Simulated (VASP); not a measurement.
# CsH (Pm-3m) in VASP: settings compared, part 2 of 8

VASP 6.6.1.

### Step 4. Equation of state, PBE, 27.00 Å³/atom

INCAR

```
ADDGRID = False
ALGO = Normal
EDIFF = 1E-8
ENCUT = 900
GGA = PE
ISIF = 2
ISMEAR = -1
LASPH = True
LCHARG = False
LREAL = False
LWAVE = False
NELM = 100
PREC = Accurate
SIGMA = 0.05
```

KPOINTS

```
k-points
0
Gamma
  17 17 17
```

POSCAR

```
CsH
1.0
    3.7798361196      0.0000000000      0.0000000000
    0.0000000000      3.7798361196      0.0000000000
    0.0000000000      0.0000000000      3.7798361196
Cs H
1 1
Direct
    0.0000000000      0.0000000000      0.0000000000
    0.5000000000      0.5000000000      0.5000000000
```

Potentials or basis: VASP PAW PBE potentials, release 64 (Cs_sv, H).

On the command line:

```console
$ cat potpaw_PBE.64/Cs_sv/POTCAR potpaw_PBE.64/H/POTCAR > POTCAR
$ mpirun -np 1 vasp_std > vasp.out
```

OUTCAR:

```text
EDIFF = 1E-8
   ENCUT = 900
   GGA = PE
   ISIF = 2
   ISMEAR = -1
   LASPH = True
   LREAL = False
   NELM = 100
   PREC = Accurate

 ion  position               nearest neighbor table
   1  0.000  0.000  0.000-
   2  0.500  0.500  0.500-

  LATTYP: Found a simple cubic cell.
 ALAT       =     3.7798361196

  Lattice vectors:

 A1 = (   3.7798361196,   0.0000000000,   0.0000000000)
[... 471 lines left out ...]
      9       7.0859      0.00000

 [... further k-points ...]

------------------------ aborting loop because EDIFF is reached ----------------------------------------

  FORCE on cell =-STRESS in cart. coord.  units (eV):
  Direction    XX          YY          ZZ          XY          YZ          ZX
  --------------------------------------------------------------------------------------
  -------------------------------------------------------------------------------------
  Total        0.2957470      0.2957470      0.2957470      0.0000000      0.0000000     -0.0000000
  in kB        8.7742900      8.7742900      8.7742900      0.0000000      0.0000000     -0.0000000
  external PRESSURE =       8.7742900 kB  Pullay stress =       0.0000000 kB

 VOLUME and BASIS-vectors are now :
 -----------------------------------------------------------------------------
  energy-cutoff  :      900.00
  volume of cell :       54.00
      direct lattice vectors                 reciprocal lattice vectors
     3.779836120  0.000000000  0.000000000     0.264561735  0.000000000  0.000000000
     0.000000000  3.779836120  0.000000000     0.000000000  0.264561735  0.000000000
     0.000000000  0.000000000  3.779836120     0.000000000  0.000000000  0.264561735

 POSITION                                       TOTAL-FORCE (eV/Angst)
 -----------------------------------------------------------------------------------
      0.00000      0.00000      0.00000         0.000000      0.000000      0.000000
      1.88992      1.88992      1.88992         0.000000      0.000000      0.000000
 -----------------------------------------------------------------------------------
    total drift:                               -0.000000      0.000000      0.000000

  FREE ENERGIE OF THE ION-ELECTRON SYSTEM (eV)
  ---------------------------------------------------
  free  energy   TOTEN  =        -4.4382226633 eV

  energy  without entropy=       -4.4382226633  energy(sigma->0) =       -4.43822266
```

OSZICAR:

```text
N       E                     dE             d eps       ncg     rms          rms(c)
DAV:   1     0.580175665806E+02    0.58018E+02   -0.59797E+03  2970   0.145E+03
DAV:   2    -0.163381981637E+01   -0.59651E+02   -0.56852E+02  4011   0.154E+02
DAV:   3    -0.517759891092E+01   -0.35438E+01   -0.35410E+01  3355   0.448E+01
DAV:   4    -0.520117183460E+01   -0.23573E-01   -0.23571E-01  4667   0.412E+00
DAV:   5    -0.520120467024E+01   -0.32836E-04   -0.32835E-04  3677   0.111E-01    0.353E+00
DAV:   6    -0.456499502318E+01    0.63621E+00   -0.86370E-01  3275   0.386E+00    0.144E+00
DAV:   7    -0.442914143501E+01    0.13585E+00   -0.80888E-01  3477   0.353E+00    0.568E-01
DAV:   8    -0.444196956095E+01   -0.12828E-01   -0.49872E-02  3234   0.114E+00    0.240E-01
DAV:   9    -0.443817486092E+01    0.37947E-02   -0.12381E-02  3638   0.489E-01    0.415E-02
DAV:  10    -0.443822043323E+01   -0.45572E-04   -0.10437E-03  3507   0.153E-01    0.115E-02
DAV:  11    -0.443822250132E+01   -0.20681E-05   -0.12626E-05  4088   0.269E-02    0.432E-03
DAV:  12    -0.443822248904E+01    0.12274E-07   -0.13232E-06  3764   0.107E-02    0.187E-03
DAV:  13    -0.443822265474E+01   -0.16569E-06   -0.71965E-07  3584   0.412E-03    0.173E-04
DAV:  14    -0.443822263490E+01    0.19834E-07   -0.24934E-08  3534   0.893E-04    0.139E-04
DAV:  15    -0.443822266909E+01   -0.34181E-07   -0.42018E-09  1920   0.391E-04    0.267E-05
DAV:  16    -0.443822266331E+01    0.57734E-08   -0.88363E-10  1739   0.154E-04
   1 F= -.44382227E+01 E0= -.44382227E+01  d E =-.153564E-10
```

stdout:

```text
POSCAR found type information on POSCAR CsH
 POSCAR found :  2 types and       2 ions
 scaLAPACK will be used
 LDA part: xc-table for (Slater+PW92), standard interpolation
 POSCAR, INCAR and KPOINTS ok, starting setup
 FFT: planning ... GRIDC
 FFT: planning ... GRID_SOFT
 FFT: planning ... GRID
 WAVECAR not read
 entering main loop
```

Wall time 2.4 min (1 thread of Intel Xeon Platinum 8259CL at 2.50GHz (Skylake/Cascade Lake), shared host); peak memory 0.39 GiB.

Results:

```yaml
Free_energy: -4.4382 eV
Pressure: 0.9 GPa
Band_gap_on_the_k_mesh: 2.79 eV, indirect (least direct gap 2.80 eV)
```

Caveat: spin-orbit coupling is left out, which moves the levels of the heavy elements; an odd mesh through Γ misses points on the zone boundary, where band edges often lie.

### Step 5. Equation of state, PBE, 28.67 Å³/atom

INCAR is that of step 4.

KPOINTS is that of step 4.

POSCAR

```
CsH
1.0
    3.8562170240      0.0000000000      0.0000000000
    0.0000000000      3.8562170240      0.0000000000
    0.0000000000      0.0000000000      3.8562170240
Cs H
1 1
Direct
    0.0000000000      0.0000000000      0.0000000000
    0.5000000000      0.5000000000      0.5000000000
```

On the command line:

```console
$ cat potpaw_PBE.64/Cs_sv/POTCAR potpaw_PBE.64/H/POTCAR > POTCAR
$ mpirun -np 1 vasp_std > vasp.out
```

Wall time 2.4 min (1 thread of Intel Xeon Platinum 8259CL at 2.50GHz (Skylake/Cascade Lake), shared host); peak memory 0.39 GiB.

It converged, with:

| Property | Result |
| --- | --- |
| Free energy | -4.4476 eV |
| Pressure | 0.1 GPa |
| Band gap on the k mesh | 2.65 eV, indirect (least direct gap 2.82 eV) |

Caveat: spin-orbit coupling is left out, which moves the levels of the heavy elements; an odd mesh through Γ misses points on the zone boundary, where band edges often lie.

### Step 6. Equation of state, PBE, 27.00 Å³/atom

INCAR

```
ADDGRID = False
ALGO = Normal
EDIFF = 1E-6
ENCUT = 250
GGA = PE
ISIF = 2
ISMEAR = -1
LASPH = True
LCHARG = False
LREAL = False
LWAVE = False
NELM = 100
PREC = Accurate
SIGMA = 0.1
```

KPOINTS

```
k-points
0
Gamma
  2 2 2
```

POSCAR

```
CsH
1.0
    3.7798361196      0.0000000000      0.0000000000
    0.0000000000      3.7798361196      0.0000000000
    0.0000000000      0.0000000000      3.7798361196
Cs H
1 1
Direct
    0.0000000000      0.0000000000      0.0000000000
    0.5000000000      0.5000000000      0.5000000000
```

Potentials or basis: VASP PAW PBE potentials, release 64 (Cs_sv, H).

On the command line:

```console
$ cat potpaw_PBE.64/Cs_sv/POTCAR potpaw_PBE.64/H/POTCAR > POTCAR
$ mpirun -np 1 vasp_std > vasp.out
```

Run time: 2.5 s. Hardware: 1 thread of Intel Xeon Platinum 8259CL at 2.50GHz (Skylake/Cascade Lake), shared host; peak memory 0.11 GiB.

These settings aren't checked as converged: the numbers below hold their error.

Results:

```
Free energy            : -4.2080 eV
Band gap on the k mesh : 2.61 eV, direct
```

Caveat: the k mesh is coarse (spacing up to 0.83 Å⁻¹), so the values aren't converged; the cutoff is under 1.25 times the usual one of these potentials, so pressure, stress and relaxed cells hold a basis-set (Pulay) error; spin-orbit coupling is left out, which moves the levels of the heavy elements.

### Step 7. Equation of state, PBE, 28.67 Å³/atom

INCAR is that of step 6.

KPOINTS is that of step 6.

POSCAR

```
CsH
1.0
    3.8562170240      0.0000000000      0.0000000000
    0.0000000000      3.8562170240      0.0000000000
    0.0000000000      0.0000000000      3.8562170240
Cs H
1 1
Direct
    0.0000000000      0.0000000000      0.0000000000
    0.5000000000      0.5000000000      0.5000000000
```

On the command line:

```console
$ cat potpaw_PBE.64/Cs_sv/POTCAR potpaw_PBE.64/H/POTCAR > POTCAR
$ mpirun -np 1 vasp_std > vasp.out
```

Wall time 4.1 s (1 thread of Intel Xeon Platinum 8259CL at 2.50GHz (Skylake/Cascade Lake), shared host); peak memory 0.12 GiB.

The run converged, but some of its settings lie outside the range that counts as converged, so its numbers aren't taken as properties of the crystal.

What came out:

```yaml
Free_energy: -4.2492 eV
Band_gap_on_the_k_mesh: 2.48 eV, indirect (least direct gap 2.63 eV)
```

Caveat: the k mesh is coarse (spacing up to 0.81 Å⁻¹), so the values aren't converged; the cutoff is under 1.25 times the usual one of these potentials, so pressure, stress and relaxed cells hold a basis-set (Pulay) error; spin-orbit coupling is left out, which moves the levels of the heavy elements.

### Step 8. Equation of state, PBE, 27.00 Å³/atom

INCAR: that of step 7 with these lines changed.

```diff
@@ -3,3 +3,3 @@
 EDIFF = 1E-6
-ENCUT = 250
+ENCUT = 350
 GGA = PE
```

KPOINTS is that of step 7.

POSCAR

```
CsH
1.0
    3.7798361196      0.0000000000      0.0000000000
    0.0000000000      3.7798361196      0.0000000000
    0.0000000000      0.0000000000      3.7798361196
Cs H
1 1
Direct
    0.0000000000      0.0000000000      0.0000000000
    0.5000000000      0.5000000000      0.5000000000
```

On the command line:

```console
$ cat potpaw_PBE.64/Cs_sv/POTCAR potpaw_PBE.64/H/POTCAR > POTCAR
$ mpirun -np 1 vasp_std > vasp.out
```

It took 3.8 s on 1 thread of Intel Xeon Platinum 8259CL at 2.50GHz (Skylake/Cascade Lake), shared host; peak memory 0.13 GiB.

The run converged, but some of its settings lie outside the range that counts as converged, so its numbers aren't taken as properties of the crystal.

Results:

| Property | Result |
| --- | --- |
| Free energy | -4.2161 eV |
| Pressure | 2.6 GPa |
| Band gap on the k mesh | 2.62 eV, direct |

Caveat: the k mesh is coarse (spacing up to 0.83 Å⁻¹), so the values aren't converged; spin-orbit coupling is left out, which moves the levels of the heavy elements.

### Step 9. Equation of state, PBE, 28.67 Å³/atom

INCAR is that of step 8.

KPOINTS is that of step 8.

POSCAR

```
CsH
1.0
    3.8562170240      0.0000000000      0.0000000000
    0.0000000000      3.8562170240      0.0000000000
    0.0000000000      0.0000000000      3.8562170240
Cs H
1 1
Direct
    0.0000000000      0.0000000000      0.0000000000
    0.5000000000      0.5000000000      0.5000000000
```

Potentials or basis: VASP PAW PBE potentials, release 64 (Cs_sv, H).

On the command line:

```console
$ cat potpaw_PBE.64/Cs_sv/POTCAR potpaw_PBE.64/H/POTCAR > POTCAR
$ mpirun -np 1 vasp_std > vasp.out
```

Wall time 4.1 s (1 thread of Intel Xeon Platinum 8259CL at 2.50GHz (Skylake/Cascade Lake), shared host); peak memory 0.13 GiB.

The run converged, but some of its settings lie outside the range that counts as converged, so its numbers aren't taken as properties of the crystal.

Results:

* Free energy: -4.2620 eV
* Pressure: 1.3 GPa
* Band gap on the k mesh: 2.50 eV, indirect (least direct gap 2.65 eV)

Caveat: the k mesh is coarse (spacing up to 0.81 Å⁻¹), so the values aren't converged; spin-orbit coupling is left out, which moves the levels of the heavy elements.

### Step 10. Equation of state, PBE, 27.00 Å³/atom

INCAR: that of step 9 with these lines changed.

```diff
@@ -3,3 +3,3 @@
 EDIFF = 1E-6
-ENCUT = 350
+ENCUT = 400
 GGA = PE
```

KPOINTS is that of step 9.

POSCAR

```
CsH
1.0
    3.7798361196      0.0000000000      0.0000000000
    0.0000000000      3.7798361196      0.0000000000
    0.0000000000      0.0000000000      3.7798361196
Cs H
1 1
Direct
    0.0000000000      0.0000000000      0.0000000000
    0.5000000000      0.5000000000      0.5000000000
```

On the command line:

```console
$ cat potpaw_PBE.64/Cs_sv/POTCAR potpaw_PBE.64/H/POTCAR > POTCAR
$ mpirun -np 1 vasp_std > vasp.out
```

Run time: 6.2 s. Hardware: 1 thread of Intel Xeon Platinum 8259CL at 2.50GHz (Skylake/Cascade Lake), shared host; peak memory 0.14 GiB.

The run converged, but some of its settings lie outside the range that counts as converged, so its numbers aren't taken as properties of the crystal.

Results:

* Free energy: -4.2185 eV
* Pressure: 2.7 GPa
* Band gap on the k mesh: 2.63 eV, direct

Caveat: the k mesh is coarse (spacing up to 0.83 Å⁻¹), so the values aren't converged; spin-orbit coupling is left out, which moves the levels of the heavy elements.

### Step 11. Equation of state, PBE, 28.67 Å³/atom

INCAR is that of step 10.

KPOINTS is that of step 10.

POSCAR

```
CsH
1.0
    3.8562170240      0.0000000000      0.0000000000
    0.0000000000      3.8562170240      0.0000000000
    0.0000000000      0.0000000000      3.8562170240
Cs H
1 1
Direct
    0.0000000000      0.0000000000      0.0000000000
    0.5000000000      0.5000000000      0.5000000000
```

On the command line:

```console
$ cat potpaw_PBE.64/Cs_sv/POTCAR potpaw_PBE.64/H/POTCAR > POTCAR
$ mpirun -np 1 vasp_std > vasp.out
```

It took 5.8 s on 1 thread of Intel Xeon Platinum 8259CL at 2.50GHz (Skylake/Cascade Lake), shared host; peak memory 0.14 GiB.

The run converged, but some of its settings lie outside the range that counts as converged, so its numbers aren't taken as properties of the crystal.

What came out:

* Free energy: -4.2644 eV
* Pressure: 1.4 GPa
* Band gap on the k mesh: 2.50 eV, indirect (least direct gap 2.66 eV)

Caveat: the k mesh is coarse (spacing up to 0.81 Å⁻¹), so the values aren't converged; spin-orbit coupling is left out, which moves the levels of the heavy elements.

### Step 12. Equation of state, PBE, 27.00 Å³/atom

INCAR: that of step 11 with these lines changed.

```diff
@@ -3,3 +3,3 @@
 EDIFF = 1E-6
-ENCUT = 400
+ENCUT = 450
 GGA = PE
```

KPOINTS is that of step 11.

POSCAR

```
CsH
1.0
    3.7798361196      0.0000000000      0.0000000000
    0.0000000000      3.7798361196      0.0000000000
    0.0000000000      0.0000000000      3.7798361196
Cs H
1 1
Direct
    0.0000000000      0.0000000000      0.0000000000
    0.5000000000      0.5000000000      0.5000000000
```

Potentials or basis: VASP PAW PBE potentials, release 64 (Cs_sv, H).

On the command line:

```console
$ cat potpaw_PBE.64/Cs_sv/POTCAR potpaw_PBE.64/H/POTCAR > POTCAR
$ mpirun -np 1 vasp_std > vasp.out
```

Run time: 5.4 s. Hardware: 1 thread of Intel Xeon Platinum 8259CL at 2.50GHz (Skylake/Cascade Lake), shared host; peak memory 0.15 GiB.

These settings aren't checked as converged: the numbers below hold their error.

What came out:

- Free energy: -4.2197 eV
- Pressure: 2.8 GPa
- Band gap on the k mesh: 2.63 eV, direct

Caveat: the k mesh is coarse (spacing up to 0.83 Å⁻¹), so the values aren't converged; spin-orbit coupling is left out, which moves the levels of the heavy elements.

### Step 13. Equation of state, PBE, 28.67 Å³/atom

INCAR is that of step 12.

KPOINTS is that of step 12.

POSCAR

```
CsH
1.0
    3.8562170240      0.0000000000      0.0000000000
    0.0000000000      3.8562170240      0.0000000000
    0.0000000000      0.0000000000      3.8562170240
Cs H
1 1
Direct
    0.0000000000      0.0000000000      0.0000000000
    0.5000000000      0.5000000000      0.5000000000
```

On the command line:

```console
$ cat potpaw_PBE.64/Cs_sv/POTCAR potpaw_PBE.64/H/POTCAR > POTCAR
$ mpirun -np 1 vasp_std > vasp.out
```

Wall time 5.2 s (1 thread of Intel Xeon Platinum 8259CL at 2.50GHz (Skylake/Cascade Lake), shared host); peak memory 0.14 GiB.

These settings aren't checked as converged: the numbers below hold their error.

What came out:

| Item | Value |
| --- | --- |
| Free energy | -4.2648 eV |
| Pressure | 1.5 GPa |
| Band gap on the k mesh | 2.51 eV, indirect (least direct gap 2.66 eV) |

Caveat: the k mesh is coarse (spacing up to 0.81 Å⁻¹), so the values aren't converged; spin-orbit coupling is left out, which moves the levels of the heavy elements.

### Step 14. Equation of state, PBE, 27.00 Å³/atom

INCAR: that of step 13 with these lines changed.

```diff
@@ -3,3 +3,3 @@
 EDIFF = 1E-6
-ENCUT = 450
+ENCUT = 550
 GGA = PE
```

KPOINTS is that of step 13.

POSCAR

```
CsH
1.0
    3.7798361196      0.0000000000      0.0000000000
    0.0000000000      3.7798361196      0.0000000000
    0.0000000000      0.0000000000      3.7798361196
Cs H
1 1
Direct
    0.0000000000      0.0000000000      0.0000000000
    0.5000000000      0.5000000000      0.5000000000
```

On the command line:

```console
$ cat potpaw_PBE.64/Cs_sv/POTCAR potpaw_PBE.64/H/POTCAR > POTCAR
$ mpirun -np 1 vasp_std > vasp.out
```

It took 5.4 s on 1 thread of Intel Xeon Platinum 8259CL at 2.50GHz (Skylake/Cascade Lake), shared host; peak memory 0.16 GiB.

These settings aren't checked as converged: the numbers below hold their error.

What came out:

```
Free energy            : -4.2206 eV
Pressure               : 2.9 GPa
Band gap on the k mesh : 2.63 eV, direct
```

Caveat: the k mesh is coarse (spacing up to 0.83 Å⁻¹), so the values aren't converged; spin-orbit coupling is left out, which moves the levels of the heavy elements.

### Step 15. Equation of state, PBE, 28.67 Å³/atom

INCAR is that of step 14.

KPOINTS is that of step 14.

POSCAR

```
CsH
1.0
    3.8562170240      0.0000000000      0.0000000000
    0.0000000000      3.8562170240      0.0000000000
    0.0000000000      0.0000000000      3.8562170240
Cs H
1 1
Direct
    0.0000000000      0.0000000000      0.0000000000
    0.5000000000      0.5000000000      0.5000000000
```

Potentials or basis: VASP PAW PBE potentials, release 64 (Cs_sv, H).

On the command line:

```console
$ cat potpaw_PBE.64/Cs_sv/POTCAR potpaw_PBE.64/H/POTCAR > POTCAR
$ mpirun -np 1 vasp_std > vasp.out
```

It took 6.8 s on 1 thread of Intel Xeon Platinum 8259CL at 2.50GHz (Skylake/Cascade Lake), shared host; peak memory 0.16 GiB.

The run converged, but some of its settings lie outside the range that counts as converged, so its numbers aren't taken as properties of the crystal.

Results:

```yaml
Free_energy: -4.2657 eV
Pressure: 1.5 GPa
Band_gap_on_the_k_mesh: 2.51 eV, indirect (least direct gap 2.66 eV)
```

Caveat: the k mesh is coarse (spacing up to 0.81 Å⁻¹), so the values aren't converged; spin-orbit coupling is left out, which moves the levels of the heavy elements.

### Step 16. Equation of state, PBE, 27.00 Å³/atom

INCAR: that of step 15 with these lines changed.

```diff
@@ -3,3 +3,3 @@
 EDIFF = 1E-6
-ENCUT = 550
+ENCUT = 250
 GGA = PE
```

KPOINTS

```
k-points
0
Gamma
  3 3 3
```

POSCAR

```
CsH
1.0
    3.7798361196      0.0000000000      0.0000000000
    0.0000000000      3.7798361196      0.0000000000
    0.0000000000      0.0000000000      3.7798361196
Cs H
1 1
Direct
    0.0000000000      0.0000000000      0.0000000000
    0.5000000000      0.5000000000      0.5000000000
```

On the command line:

```console
$ cat potpaw_PBE.64/Cs_sv/POTCAR potpaw_PBE.64/H/POTCAR > POTCAR
$ mpirun -np 1 vasp_std > vasp.out
```

Run time: 4 s. Hardware: 1 thread of Intel Xeon Platinum 8259CL at 2.50GHz (Skylake/Cascade Lake), shared host; peak memory 0.12 GiB.

The run converged, but some of its settings lie outside the range that counts as converged, so its numbers aren't taken as properties of the crystal.

What came out:

```
Free energy            : -4.4272 eV
Band gap on the k mesh : 4.01 eV, indirect (least direct gap 4.16 eV)
```

Caveat: the k mesh is coarse (spacing up to 0.55 Å⁻¹), so the values aren't converged; the cutoff is under 1.25 times the usual one of these potentials, so pressure, stress and relaxed cells hold a basis-set (Pulay) error; spin-orbit coupling is left out, which moves the levels of the heavy elements; an odd mesh through Γ misses points on the zone boundary, where band edges often lie.

### Step 17. Equation of state, PBE, 28.67 Å³/atom

INCAR is that of step 16.

KPOINTS is that of step 16.

POSCAR

```
CsH
1.0
    3.8562170240      0.0000000000      0.0000000000
    0.0000000000      3.8562170240      0.0000000000
    0.0000000000      0.0000000000      3.8562170240
Cs H
1 1
Direct
    0.0000000000      0.0000000000      0.0000000000
    0.5000000000      0.5000000000      0.5000000000
```

On the command line:

```console
$ cat potpaw_PBE.64/Cs_sv/POTCAR potpaw_PBE.64/H/POTCAR > POTCAR
$ mpirun -np 1 vasp_std > vasp.out
```

Wall time 3.8 s (1 thread of Intel Xeon Platinum 8259CL at 2.50GHz (Skylake/Cascade Lake), shared host); peak memory 0.12 GiB.

These settings aren't checked as converged: the numbers below hold their error.

Results:

- Free energy: -4.4394 eV
- Band gap on the k mesh: 3.87 eV, indirect (least direct gap 4.05 eV)

Caveat: the k mesh is coarse (spacing up to 0.54 Å⁻¹), so the values aren't converged; the cutoff is under 1.25 times the usual one of these potentials, so pressure, stress and relaxed cells hold a basis-set (Pulay) error; spin-orbit coupling is left out, which moves the levels of the heavy elements; an odd mesh through Γ misses points on the zone boundary, where band edges often lie.

[end of part 2 of 8]
